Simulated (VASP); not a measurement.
# HfWO6 (P-6m2) in VASP: single point with PBE+U

Aim: the single point of HfWO6 with PBE+U.

Program: VASP 6.6.1. These are calculated values, not measurements. Logs are shortened: lines on timing, memory, paths and dates and some standing lists are left out, and cuts for length are marked.

**1. The cell of the first run**

It takes space group P-6m2 (No. 187, hexagonal). Conventional cell: a = 5.497 Å, b = 5.497 Å, c = 4.766 Å, α = 90.00°, β = 90.00°, γ = 120.00°. Within 2.7 Å of Hf (site symmetry -6m2) lie 6 O at 2.06 Å. W (site symmetry -6m2) has 6 O at 1.91 Å within 2.5 Å. O (site symmetry m) has 1 W at 1.91 Å and 1 Hf at 2.06 Å and 2 O at 2.32 to 2.45 Å within 2.5 Å.

**2. Single point, PBE+U**

The input, POSCAR:

```
HfWO6
1.0
    5.4970020158      0.0000000000      0.0000000000
   -2.7485010079      4.7605433903      0.0000000000
    0.0000000000      0.0000000000      4.7660857426
Hf W O
1 1 6
Direct
    0.6666666667      0.3333333333      0.0000000000
    0.3333333333      0.6666666667      0.5000000000
    0.4923056196      0.9846112393      0.7428624795
    0.4923056196      0.5076943804      0.7428624795
    0.0153887607      0.5076943804      0.7428624795
    0.4923056196      0.9846112393      0.2571375205
    0.4923056196      0.5076943804      0.2571375205
    0.0153887607      0.5076943804      0.2571375205
```

The input, INCAR.step1:

```
SYSTEM = HfWO6
PREC = Accurate ; ENCUT = 520
EDIFF = 1E-6 ; ISMEAR = 0
SIGMA = 0.1 ; LREAL = .False.
LASPH = .True. ; NELM = 200
ALGO = Normal ; ISIF = 2
LWAVE = .False. ; LCHARG = .True.
LMAXMIX = 4 ; LDAU = .True.
LDAUTYPE = 2 ; LDAUL = -1 2 -1
LDAUU = 0 6.2 0 ; LDAUJ = 0 0 0
LDAUPRINT = 1 ; GGA = PE
NBANDS = 40 ; GGA_COMPAT = .False.
NEDOS = 2001 ; LORBIT = 11
KPAR = 4
```

The input, KPOINTS.step1:

```
Automatic mesh
0
Gamma
  12 12 8
  0 0 0
```

The input, INCAR.step2:

```
SYSTEM = HfWO6
PREC = Accurate ; ENCUT = 520
EDIFF = 1E-6 ; ISMEAR = -5
SIGMA = 0.1 ; LREAL = .False.
LASPH = .True. ; NELM = 200
ALGO = Normal ; ISIF = 2
LWAVE = .False. ; LCHARG = .False.
LMAXMIX = 4 ; LDAU = .True.
LDAUTYPE = 2 ; LDAUL = -1 2 -1
LDAUU = 0 6.2 0 ; LDAUJ = 0 0 0
LDAUPRINT = 1 ; GGA = PE
LORBIT = 10 ; NEDOS = 1001
ICHARG = 11 ; GGA_COMPAT = .False.
KPAR = 4
```

The input, KPOINTS.step2:

```
Automatic mesh
0
Gamma
  18 18 12
  0 0 0
```

Potentials or basis: VASP PAW PBE potentials, release 64 (Hf_pv, W_sv, O).

The run is started by

```sh
cat potpaw_PBE.64/Hf_pv/POTCAR potpaw_PBE.64/W_sv/POTCAR potpaw_PBE.64/O/POTCAR > POTCAR
cp INCAR.step1 INCAR
cp KPOINTS.step1 KPOINTS
mpirun -np 4 vasp_std > vasp.out
cp INCAR.step2 INCAR
cp KPOINTS.step2 KPOINTS
mpirun -np 4 vasp_std > vasp.out
```

OUTCAR:

```text
SYSTEM = HfWO6
   PREC = Accurate
   ENCUT = 520
   EDIFF = 1E-6
   ISMEAR = -5
   LREAL = .False.
   LASPH = .True.
   NELM = 200
   ISIF = 2
   GGA = PE
   LORBIT = 10
   ICHARG = 11

 ion  position               nearest neighbor table
   1  0.667  0.333  0.000-   3 2.06   6 2.06   5 2.06   8 2.06   7 2.06   4 2.06
   2  0.333  0.667  0.500-   3 1.91   6 1.91   5 1.91   8 1.91   7 1.91   4 1.91
   3  0.492  0.985  0.743-   2 1.91   1 2.06
   4  0.492  0.508  0.743-   2 1.91   1 2.06
   5  0.015  0.508  0.743-   2 1.91   1 2.06
   6  0.492  0.985  0.257-   2 1.91   1 2.06
   7  0.492  0.508  0.257-   2 1.91   1 2.06
   8  0.015  0.508  0.257-   2 1.91   1 2.06

  LATTYP: Found a hexagonal cell.
 ALAT       =     5.4970020158
 C/A-ratio  =     0.8670336538

  Lattice vectors:

 A1 = (   5.4970020158,   0.0000000000,   0.0000000000)
 A2 = (  -2.7485010079,   4.7605433903,   0.0000000000)
 A3 = (   0.0000000000,   0.0000000000,   4.7660857426)

Analysis of symmetry for initial positions (statically):
=====================================================================
 Subroutine PRICEL returns:
 Original cell was already a primitive cell.

 Routine SETGRP: Setting up the symmetry group for a
 hexagonal supercell.

 Subroutine GETGRP returns: Found 12 space group operations
 (whereof 12 operations were pure point group operations)
 out of a pool of 24 trial point group operations.

The static configuration has the point symmetry D_3h.

Analysis of symmetry for dynamics (positions and initial velocities):
=====================================================================
 Subroutine PRICEL returns:
 Original cell was already a primitive cell.

 Routine SETGRP: Setting up the symmetry group for a
 hexagonal supercell.

 Subroutine GETGRP returns: Found 12 space group operations
 (whereof 12 operations were pure point group operations)
 out of a pool of 24 trial point group operations.

The dynamic configuration has the point symmetry D_3h.

 Subroutine INISYM returns: Found 12 space group operations
 (whereof 12 operations are pure point group operations),
 and found     1 'primitive' translations

----------------------------------------------------------------------------------------

                                     Primitive cell

  volume of cell :     124.7223

  direct lattice vectors                    reciprocal lattice vectors
     5.497002016  0.000000000  0.000000000     0.181917343  0.105030027  0.000000000
    -2.748501008  4.760543390  0.000000000     0.000000000  0.210060054  0.000000000
     0.000000000  0.000000000  4.766085743     0.000000000  0.000000000  0.209815780

  length of vectors
     5.497002016  5.497002016  4.766085743     0.210060054  0.210060054  0.209815780

  position of ions in fractional coordinates (direct lattice)
     0.666666667  0.333333333  0.000000000
     0.333333333  0.666666667  0.500000000
     0.492305620  0.984611239  0.742862479
     0.492305620  0.507694380  0.742862479
     0.015388761  0.507694380  0.742862479
     0.492305620  0.984611239  0.257137521
     0.492305620  0.507694380  0.257137521
     0.015388761  0.507694380  0.257137521

  ion indices of the primitive-cell ions
   primitive index   ion index
                 1           1
                 2           2
                 3           3
                 4           4
                 5           5
                 6           6
                 7           7
                 8           8

----------------------------------------------------------------------------------------
[... 78 lines left out ...]
   ISIF   =      2    stress and relaxation
   ISYM   =      2    0-nonsym 1-usesym 2-fastsym
   POTIM  = 0.5000    time-step for ionic-motion
   TEBEG  =    0.0;   TEEND  =   0.0 temperature during run
   PSTRESS=    0.0 pullay stress
   NELECT =      60.0000    total number of electrons
   NUPDOWN=      -1.0000    fix difference up-down
   EMIN   =  10.00;   EMAX   =-10.00  energy-range for DOS
   EFERMI =   0.00;   METHOD = LEGACY
   ISMEAR =    -5;   SIGMA  =   0.10  broadening in eV -4-tet -1-fermi 0-gaus
   EFERMI_NEDOS =   21; number of points for ismear=-14 and -15
   IALGO  =     38    algorithm
   IMIX   =      4    mixing-type and parameters
     AMIX     =   0.40;   BMIX     =  1.00
     AMIX_MAG =   1.60;   BMIX_MAG =  1.00
  volume/ion in A,a.u.               =      15.59       105.21
  Fermi-wavevector in a.u.,A,eV,Ry     =   1.282755  2.424056 22.387859  1.645461
  Thomas-Fermi vector in A             =   2.415048
   LORBIT       =     10    0 simple, 1 ext, 2 COOP (PROOUT), +10 PAW based schemes
 LDA+U is selected, type is set to LDAUTYPE =  2
   angular momentum for each species LDAUL =    -1    2   -1
   U (eV)           for each species LDAUU =   0.0  6.2  0.0
   J (eV)           for each species LDAUJ =   0.0  0.0  0.0
   GGA     = PE    functional components
   LHFCALC =     F    Hartree Fock is set to
   AEXX    =    0.0000 exact exchange contribution
   IVDW    =     0    specifies the selected vdW correction
   LEPSILON=     F    determine dielectric tensor
   LRPA    =     F    only Hartree local field effects (RPA)
 non-spin polarized calculation
 Fermi weights with tetrahedron method with Bloechl corrections
  energy-cutoff  :      520.00
  volume of cell :      124.72
 maximum number of plane-waves:      3384
 NGX is ok and might be reduce to    42

atom =   2  type =  2  l = 2

 onsite density matrix

spin component  1

  0.2791 -0.0000  0.0000  0.0000  0.0000
 -0.0000  0.3475 -0.0000 -0.0000 -0.0000
  0.0000 -0.0000  0.2024  0.0000 -0.0000
  0.0000 -0.0000  0.0000  0.3475  0.0000
  0.0000 -0.0000 -0.0000  0.0000  0.2791

spin component  2

  0.2791 -0.0000  0.0000  0.0000  0.0000
 -0.0000  0.3475 -0.0000 -0.0000 -0.0000
  0.0000 -0.0000  0.2024  0.0000 -0.0000
  0.0000 -0.0000  0.0000  0.3475  0.0000
  0.0000 -0.0000 -0.0000  0.0000  0.2791

 occupancies and eigenvectors

  o =  0.2024  v =  0.0000 -0.0000  1.0000  0.0000  0.0000  0.0000  0.0000  0.0000  0.0000  0.0000      0.0000  0.0000  0.0000  0.0000  0.0000  0.0000  0.0000  0.0000  0.0000  0.0000
  o =  0.2024  v =  0.0000  0.0000  0.0000  0.0000  0.0000  0.0000 -0.0000  1.0000  0.0000  0.0000      0.0000  0.0000  0.0000  0.0000  0.0000  0.0000  0.0000  0.0000  0.0000  0.0000
  o =  0.2791  v =  0.0000  0.0000  0.0000  0.0000  0.0000  1.0000  0.0000  0.0000  0.0000  0.0000      0.0000  0.0000  0.0000  0.0000  0.0000  0.0000  0.0000  0.0000  0.0000  0.0000
  o =  0.2791  v =  1.0000  0.0000  0.0000  0.0000  0.0000  0.0000  0.0000  0.0000  0.0000  0.0000      0.0000  0.0000  0.0000  0.0000  0.0000  0.0000  0.0000  0.0000  0.0000  0.0000
  o =  0.2791  v =  0.0000  0.0000  0.0000  0.0000 -1.0000  0.0000  0.0000  0.0000  0.0000  0.0000      0.0000  0.0000  0.0000  0.0000  0.0000  0.0000  0.0000  0.0000  0.0000  0.0000
  o =  0.2791  v =  0.0000  0.0000  0.0000  0.0000  0.0000  0.0000  0.0000  0.0000  0.0000 -1.0000      0.0000  0.0000  0.0000  0.0000  0.0000  0.0000  0.0000  0.0000  0.0000  0.0000
  o =  0.3475  v =  0.0000  1.0000  0.0000  0.0000  0.0000  0.0000  0.0000  0.0000  0.0000  0.0000      0.0000  0.0000  0.0000  0.0000  0.0000  0.0000  0.0000  0.0000  0.0000  0.0000
  o =  0.3475  v =  0.0000  0.0000  0.0000  0.0000  0.0000  0.0000  1.0000  0.0000  0.0000  0.0000      0.0000  0.0000  0.0000  0.0000  0.0000  0.0000  0.0000  0.0000  0.0000  0.0000
  o =  0.3475  v =  0.0000  0.0000  0.0000  0.0000  0.0000  0.0000 -0.0000 -0.0000  1.0000  0.0000      0.0000  0.0000  0.0000  0.0000  0.0000  0.0000  0.0000  0.0000  0.0000  0.0000
  o =  0.3475  v =  0.0000 -0.0000 -0.0000  1.0000  0.0000  0.0000  0.0000  0.0000  0.0000  0.0000      0.0000  0.0000  0.0000  0.0000  0.0000  0.0000  0.0000  0.0000  0.0000  0.0000

 number of electron      60.0000014 magnetization

 Free energy of the ion-electron system (eV)
  ---------------------------------------------------
  ext. energy  EPLUGINS =         0.00000000
  ---------------------------------------------------
  free energy    TOTEN  =       -62.86122381 eV

  energy without entropy =      -62.86122381  energy(sigma->0) =      -62.86122381

 E-fermi :   0.5408     XC(G=0):  -8.9667

 val. band max:        0.5345610264   @ k =   0.2778   0.2778   0.2500
 cond. band min:       0.5420095668   @ k =   0.3889   0.2222   0.2500
 fundamental gap:      0.0074485404
 Fermi energy:         0.5408443824

 k-point     1 :       0.0000    0.0000    0.0000
  band No.  band energies     occupation
      1     -75.4425      2.00000
      2     -39.6070      2.00000
      3     -39.6070      2.00000
      4     -39.5526      2.00000
      5     -29.1211      2.00000
      6     -29.1211      2.00000
[... 925 lines left out ...]
     35       6.2037      0.00000
     36       6.8793      0.00000

 [... further k-points ...]

------------------------ aborting loop because EDIFF is reached ----------------------------------------

  FORCE on cell =-STRESS in cart. coord.  units (eV):
  Direction    XX          YY          ZZ          XY          YZ          ZX
  --------------------------------------------------------------------------------------
  -------------------------------------------------------------------------------------
  Total        2.1165811      2.1165811      2.7500309      0.0000000      0.0000000     -0.0000000
  in kB       27.1895002     27.1895002     35.3267658      0.0000000      0.0000000     -0.0000000
  external PRESSURE =      29.9019221 kB  Pullay stress =       0.0000000 kB

 VOLUME and BASIS-vectors are now :
 -----------------------------------------------------------------------------
  energy-cutoff  :      520.00
  volume of cell :      124.72
      direct lattice vectors                 reciprocal lattice vectors
     5.497002016  0.000000000  0.000000000     0.181917343  0.105030027  0.000000000
    -2.748501008  4.760543390  0.000000000     0.000000000  0.210060054  0.000000000
     0.000000000  0.000000000  4.766085743     0.000000000  0.000000000  0.209815780

 POSITION                                       TOTAL-FORCE (eV/Angst)
 -----------------------------------------------------------------------------------
      2.74850      1.58685      0.00000         0.000000      0.000000     -0.000000
     -0.00000      3.17370      2.38304         0.000000      0.000000     -0.000000
     -0.00000      4.68728      3.54055         0.000000      0.745461      0.531673
      1.31081      2.41690      3.54055         0.645588     -0.372730      0.531673
     -1.31081      2.41690      3.54055        -0.645588     -0.372730      0.531673
     -0.00000      4.68728      1.22554         0.000000      0.745461     -0.531673
      1.31081      2.41690      1.22554         0.645588     -0.372730     -0.531673
     -1.31081      2.41690      1.22554        -0.645588     -0.372730     -0.531673
 -----------------------------------------------------------------------------------
    total drift:                               -0.007338      0.004236      0.000000

  FREE ENERGIE OF THE ION-ELECTRON SYSTEM (eV)
  ---------------------------------------------------
  free  energy   TOTEN  =       -62.8612238138 eV

  energy  without entropy=      -62.8612238138  energy(sigma->0) =      -62.86122381

 total charge

# of ion       s       p       d       tot
------------------------------------------
    1        0.307   6.625   1.501   8.434
    2        2.413   6.556   2.854  11.823
    3        1.581   3.439   0.000   5.020
    4        1.581   3.439   0.000   5.020
    5        1.581   3.439   0.000   5.020
    6        1.581   3.439   0.000   5.020
    7        1.581   3.439   0.000   5.020
    8        1.581   3.439   0.000   5.020
--------------------------------------------------
tot         12.203  33.817   4.354  50.375
```

Wall time 3.3 min (4 MPI ranks of Intel Xeon 6975P-C (Granite Rapids), shared host); peak memory 1 GiB.

Results:

* Valence electrons inside the program's atomic spheres: Hf 8.43; W 11.82; O 5.02

Eigenvalues of the final occupation matrices:
| site | spin | trace | eigenvalues |
| --- | --- | --- | --- |
| site 2 d | 1 | 1.46 | 0.20 0.28 0.28 0.35 0.35 |
| site 2 d | 2 | 1.46 | 0.20 0.28 0.28 0.35 0.35 |

Caveat: spin-orbit coupling is left out, which moves the levels of the heavy elements; U without spin polarisation on a metal has little footing.
